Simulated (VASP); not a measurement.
# ScHg (Pm-3m) in VASP: notebook

Runs on ScHg. Level: r2SCAN. Tasks: relaxation of the atoms.

Everything below comes from runs of VASP 6.6.1. Logs are shortened: lines on timing, memory, paths and dates and some standing lists are left out, and cuts for length are marked.

## Step 1: The cell of the first run

The structure is cubic, space group Pm-3m (No. 221). The conventional cell has a = 3.430 Å, b = 3.430 Å, c = 3.430 Å, α = 90.00°, β = 90.00°, γ = 90.00°. Sc (site symmetry m-3m) has 8 Hg at 2.97 Å and 6 Sc at 3.43 Å within 3.9 Å. Within 3.9 Å of Hg (site symmetry m-3m) lie 8 Sc at 2.97 Å and 6 Hg at 3.43 Å.

## Step 2: Relaxation of the atoms, r2SCAN

POSCAR

```
ScHg
1.0
    3.4297397200      0.0000000000      0.0000000000
    0.0000000000      3.4297397200      0.0000000000
    0.0000000000      0.0000000000      3.4297397200
Sc Hg
1 1
Direct
    0.5000000000      0.5000000000      0.5000000000
    0.0000000000      0.0000000000      0.0000000000
```

INCAR.step1

```
SYSTEM = ScHg
PREC = Accurate ; ENCUT = 520
ISMEAR = -1 ; SIGMA = 0.1
LREAL = .False. ; LASPH = .True.
NELM = 100 ; GGA = PE
ALGO = Normal ; EDIFF = 1E-4
LWAVE = .True. ; LCHARG = .False.
```

INCAR.step2

```
SYSTEM = ScHg
PREC = Accurate ; ENCUT = 520
EDIFF = 1E-7 ; ISMEAR = -1
SIGMA = 0.1 ; LREAL = .False.
LASPH = .True. ; NELM = 100
ALGO = Normal ; ISIF = 2
LWAVE = .False. ; LCHARG = .False.
METAGGA = R2SCAN ; LMIXTAU = .True.
IBRION = 2 ; NSW = 50
EDIFFG = -0.01 ; ISTART = 1
```

KPOINTS

```
regular mesh
0
Gamma
  10 10 10
  0 0 0
```

Potentials or basis: VASP PAW PBE potentials, release 64 (Sc_sv, Hg).

Launch:

```sh
$ cat potpaw_PBE.64/Sc_sv/POTCAR potpaw_PBE.64/Hg/POTCAR > POTCAR
$ cp INCAR.step1 INCAR
$ mpirun -np 1 vasp_std > vasp.out
$ cp INCAR.step2 INCAR
$ mpirun -np 1 vasp_std > vasp.out
```

OUTCAR:

```text
SYSTEM = ScHg
   PREC = Accurate
   ENCUT = 520
   EDIFF = 1E-7
   ISMEAR = -1
   LREAL = .False.
   LASPH = .True.
   NELM = 100
   ISIF = 2
   METAGGA = R2SCAN
   IBRION = 2
   NSW = 50
   EDIFFG = -0.01
   ISTART = 1

 ion  position               nearest neighbor table
   1  0.500  0.500  0.500-   2 2.97   2 2.97   2 2.97   2 2.97   2 2.97   2 2.97   2 2.97   2 2.97

   2  0.000  0.000  0.000-   1 2.97   1 2.97   1 2.97   1 2.97   1 2.97   1 2.97   1 2.97   1 2.97

  LATTYP: Found a simple cubic cell.
 ALAT       =     3.4297397200

  Lattice vectors:

 A1 = (   3.4297397200,   0.0000000000,   0.0000000000)
 A2 = (   0.0000000000,   3.4297397200,   0.0000000000)
 A3 = (   0.0000000000,   0.0000000000,   3.4297397200)

Analysis of symmetry for initial positions (statically):
=====================================================================
 Subroutine PRICEL returns:
 Original cell was already a primitive cell.

 Routine SETGRP: Setting up the symmetry group for a
 simple cubic supercell.

 Subroutine GETGRP returns: Found 48 space group operations
 (whereof 48 operations were pure point group operations)
 out of a pool of 48 trial point group operations.

The static configuration has the point symmetry O_h .

Analysis of symmetry for dynamics (positions and initial velocities):
=====================================================================
 Subroutine PRICEL returns:
 Original cell was already a primitive cell.

 Routine SETGRP: Setting up the symmetry group for a
 simple cubic supercell.

 Subroutine GETGRP returns: Found 48 space group operations
 (whereof 48 operations were pure point group operations)
 out of a pool of 48 trial point group operations.

The dynamic configuration has the point symmetry O_h .

 Subroutine INISYM returns: Found 48 space group operations
 (whereof 48 operations are pure point group operations),
 and found     1 'primitive' translations

----------------------------------------------------------------------------------------

                                     Primitive cell

  volume of cell :      40.3444

  direct lattice vectors                    reciprocal lattice vectors
     3.429739720  0.000000000  0.000000000     0.291567315  0.000000000  0.000000000
     0.000000000  3.429739720  0.000000000     0.000000000  0.291567315  0.000000000
     0.000000000  0.000000000  3.429739720     0.000000000  0.000000000  0.291567315

  length of vectors
[... 94 lines left out ...]
   NUPDOWN=      -1.0000    fix difference up-down
   EMIN   =  10.00;   EMAX   =-10.00  energy-range for DOS
   EFERMI =   0.00;   METHOD = LEGACY
   ISMEAR =    -1;   SIGMA  =   0.10  broadening in eV -4-tet -1-fermi 0-gaus
   EFERMI_NEDOS =   21; number of points for ismear=-14 and -15
   IALGO  =     38    algorithm
   IMIX   =      4    mixing-type and parameters
     AMIX     =   0.40;   BMIX     =  1.00
     AMIX_MAG =   1.60;   BMIX_MAG =  1.00
  volume/ion in A,a.u.               =      20.17       136.13
  Fermi-wavevector in a.u.,A,eV,Ry     =   1.357447  2.565203 25.070951  1.842663
  Thomas-Fermi vector in A             =   2.484365
   LORBIT       =      0    0 simple, 1 ext, 2 COOP (PROOUT), +10 PAW based schemes
   METAGGA = R2SCAN    functional components
   LHFCALC =     F    Hartree Fock is set to
   AEXX    =    0.0000 exact exchange contribution
   IVDW    =     0    specifies the selected vdW correction
   LEPSILON=     F    determine dielectric tensor
   LRPA    =     F    only Hartree local field effects (RPA)
 conjugate gradient relaxation of ions
 non-spin polarized calculation
  energy-cutoff  :      520.00
  volume of cell :       40.34
 maximum number of plane-waves:      1108
 NGX is ok and might be reduce to    28
   NGX = 13   NGY = 13   NGZ = 13

 number of electron      22.9999995 magnetization

 Free energy of the ion-electron system (eV)
  ---------------------------------------------------
  ext. energy  EPLUGINS =         0.00000000
  ---------------------------------------------------
  free energy    TOTEN  =       -61.70806240 eV

  energy without entropy =      -61.64972343  energy(sigma->0) =      -61.67889291

 E-fermi :   5.0109     XC(G=0): -12.1288

 val. band max:        4.9597792184   @ k =   0.5000   0.3000   0.0000
 cond. band min:       5.0201260921   @ k =   0.2000   0.2000   0.1000
 fundamental gap:      0.0603468737
 Fermi energy:         5.0109029332

 k-point     1 :       0.0000    0.0000    0.0000
  band No.  band energies     occupation
      1     -47.2201      2.00000
      2     -24.8235      2.00000
      3     -24.8235      2.00000
      4     -24.8235      2.00000
      5      -4.4397      2.00000
      6      -3.7347      2.00000
      7      -3.7347      2.00000
      8      -2.7336      2.00000
      9      -2.7336      2.00000
     10      -2.7336      2.00000
     11       5.4465      0.02533
     12       5.4465      0.02533
     13       7.7527      0.00000
     14       7.7527      0.00000
[... 401 lines left out ...]
      2     -24.9188      2.00000
      3     -24.8296      2.00000
      4     -24.8290      2.00000
      5      -3.4924      2.00000
      6      -3.4758      2.00000
      7      -3.0448      2.00000
      8      -2.9517      2.00000
      9      -2.7583      2.00000
     10      -2.3530      2.00000
     11       3.7480      1.99999
     12       5.2748      0.13336
     13       6.1966      0.00001
     14       6.2386      0.00001
     15       7.4544      0.00000

 [... further k-points ...]

------------------------ aborting loop because EDIFF is reached ----------------------------------------

  FORCE on cell =-STRESS in cart. coord.  units (eV):
  Direction    XX          YY          ZZ          XY          YZ          ZX
  --------------------------------------------------------------------------------------
  -------------------------------------------------------------------------------------
  Total        1.6070850      1.6070850      1.6070850      0.0000000     -0.0000000      0.0000000
  in kB       63.8213447     63.8213447     63.8213447      0.0000000     -0.0000000      0.0000000
  external PRESSURE =      63.8213447 kB  Pullay stress =       0.0000000 kB

 VOLUME and BASIS-vectors are now :
 -----------------------------------------------------------------------------
  energy-cutoff  :      520.00
  volume of cell :       40.34
      direct lattice vectors                 reciprocal lattice vectors
     3.429739720  0.000000000  0.000000000     0.291567315  0.000000000  0.000000000
     0.000000000  3.429739720  0.000000000     0.000000000  0.291567315  0.000000000
     0.000000000  0.000000000  3.429739720     0.000000000  0.000000000  0.291567315

 POSITION                                       TOTAL-FORCE (eV/Angst)
 -----------------------------------------------------------------------------------
      1.71487      1.71487      1.71487         0.000000      0.000000      0.000000
      0.00000      0.00000      0.00000         0.000000      0.000000      0.000000
 -----------------------------------------------------------------------------------
    total drift:                                0.000000      0.000000      0.000000

  FREE ENERGIE OF THE ION-ELECTRON SYSTEM (eV)
  ---------------------------------------------------
  free  energy   TOTEN  =       -61.7080623966 eV

  energy  without entropy=      -61.6497234281  energy(sigma->0) =      -61.67889291

 reached required accuracy - stopping structural energy minimisation
```

OUTCAR.step1:

```text
SYSTEM = ScHg
   PREC = Accurate
   ENCUT = 520
   ISMEAR = -1
   LREAL = .False.
   LASPH = .True.
[... 654 lines left out ...]
      1.71487      1.71487      1.71487         0.000000      0.000000      0.000000
      0.00000      0.00000      0.00000         0.000000      0.000000      0.000000
 -----------------------------------------------------------------------------------
    total drift:                                0.000000      0.000000      0.000000

  FREE ENERGIE OF THE ION-ELECTRON SYSTEM (eV)
  ---------------------------------------------------
  free  energy   TOTEN  =        -7.2546616684 eV

  energy  without entropy=       -7.1850276617  energy(sigma->0) =       -7.21984467
```

Run time: 4.2 min. Hardware: 1 thread of Intel Xeon Platinum 8259CL at 2.50GHz (Skylake/Cascade Lake), shared host; peak memory 0.18 GiB.

What came out:

* Free energy: -61.7081 eV
* Pressure after relaxing: 6.4 GPa
* Band gap on the k mesh: zero (an odd number of electrons rules out a gap without spin polarisation)

Final structure:
```xyz
2
Lattice="3.4297 0.0000 0.0000 0.0000 3.4297 0.0000 0.0000 0.0000 3.4297" Properties=species:S:1:pos:R:3 pbc="T T T"
Sc    1.7149    1.7149    1.7149
Hg    0.0000    0.0000    0.0000
```

Levels at points of the mesh, in eV from the Fermi level:
| k point | band 9 | band 10 | band 11 | band 12 | band 13 | band 14 |
| --- | --- | --- | --- | --- | --- | --- |
| (0.00, 0.00, 0.00) | -7.74 | -7.74 | 0.44 | 0.44 | 2.74 | 2.74 |
| (0.50, 0.00, 0.00) | -7.65 | -5.50 | -4.26 | 0.04 | 0.87 | 0.87 |
| (0.50, 0.50, 0.00) | -7.18 | -4.41 | -1.26 | -1.26 | 0.76 | 2.29 |
| (0.50, 0.50, 0.50) | -7.16 | -2.09 | -2.09 | -2.09 | -0.84 | 3.34 |

Caveat: the relaxation stopped at its first step, so nothing moved; the PAW data sets were made with another functional, which shifts forces and pressure a little; spin-orbit coupling is left out, which moves the levels of the heavy elements.

## Step 3: Relaxation of the atoms, r2SCAN

This run uses another cell than the first one, of 21.46 Å³/atom.

POSCAR

```
ScHg
1.0
    3.5012131100      0.0000000000      0.0000000000
    0.0000000000      3.5012131100      0.0000000000
    0.0000000000      0.0000000000      3.5012131100
Sc Hg
1 1
Direct
    0.5000000000      0.5000000000      0.5000000000
    0.0000000000      0.0000000000      0.0000000000
```

INCAR.step1

```
PREC = Accurate ; ENCUT = 520
ISMEAR = -1 ; SIGMA = 0.1
LREAL = False ; LASPH = True
NELM = 100 ; GGA = PE
ALGO = Normal ; EDIFF = 1E-4
LWAVE = True ; LCHARG = False
```

INCAR.step2

```
PREC = Accurate ; ENCUT = 520
EDIFF = 1E-6 ; ISMEAR = -1
SIGMA = 0.1 ; LREAL = False
LASPH = True ; NELM = 100
ALGO = Normal ; ISIF = 2
LWAVE = False ; LCHARG = False
METAGGA = R2SCAN ; LMIXTAU = True
IBRION = 2 ; NSW = 50
EDIFFG = -0.01 ; ISTART = 1
```

KPOINTS

```
Automatic mesh
0
Gamma
  10 10 10
```

Potentials or basis: VASP PAW PBE potentials, release 64 (Sc_sv, Hg).

Launch:

```sh
$ cat potpaw_PBE.64/Sc_sv/POTCAR potpaw_PBE.64/Hg/POTCAR > POTCAR
$ cp INCAR.step1 INCAR
$ mpirun -np 1 vasp_std > vasp.out
$ cp INCAR.step2 INCAR
$ mpirun -np 1 vasp_std > vasp.out
```

It took 2.2 min on 1 thread of Intel Xeon 8259CL, shared host; peak memory 0.19 GiB.

The run converged. Its results:

| Quantity | Value |
| --- | --- |
| Free energy | -61.7590 eV |
| Pressure after relaxing | 0.2 GPa |
| Band gap on the k mesh | zero (an odd number of electrons rules out a gap without spin polarisation) |

Final structure:
```
Sc Hg
1.0
     3.50121    0.00000    0.00000
     0.00000    3.50121    0.00000
     0.00000    0.00000    3.50121
Sc Hg
1 1
Direct
  0.50000 0.50000 0.50000
  0.00000 0.00000 0.00000
```

Levels at points of the mesh, in eV from the Fermi level:
| k point | band 7 | band 8 | band 9 | band 10 | band 11 | band 12 | band 13 | band 14 | band 15 |
| --- | --- | --- | --- | --- | --- | --- | --- | --- | --- |
| (0.00, 0.00, 0.00) | -8.44 | -7.58 | -7.58 | -7.58 | 0.41 | 0.41 | 2.54 | 2.54 | 2.54 |
| (0.50, 0.00, 0.00) | -7.81 | -7.81 | -7.50 | -5.44 | -4.06 | 0.10 | 0.85 | 0.85 | 2.35 |
| (0.50, 0.50, 0.00) | -7.92 | -7.92 | -7.08 | -4.33 | -1.20 | -1.20 | 0.67 | 2.11 | 2.11 |
| (0.50, 0.50, 0.50) | -8.22 | -7.06 | -7.06 | -1.90 | -1.90 | -1.90 | -1.02 | 3.10 | 3.10 |

Caveat: the relaxation stopped at its first step, so nothing moved; the PAW data sets were made with another functional, which shifts forces and pressure a little; spin-orbit coupling is left out, which moves the levels of the heavy elements.
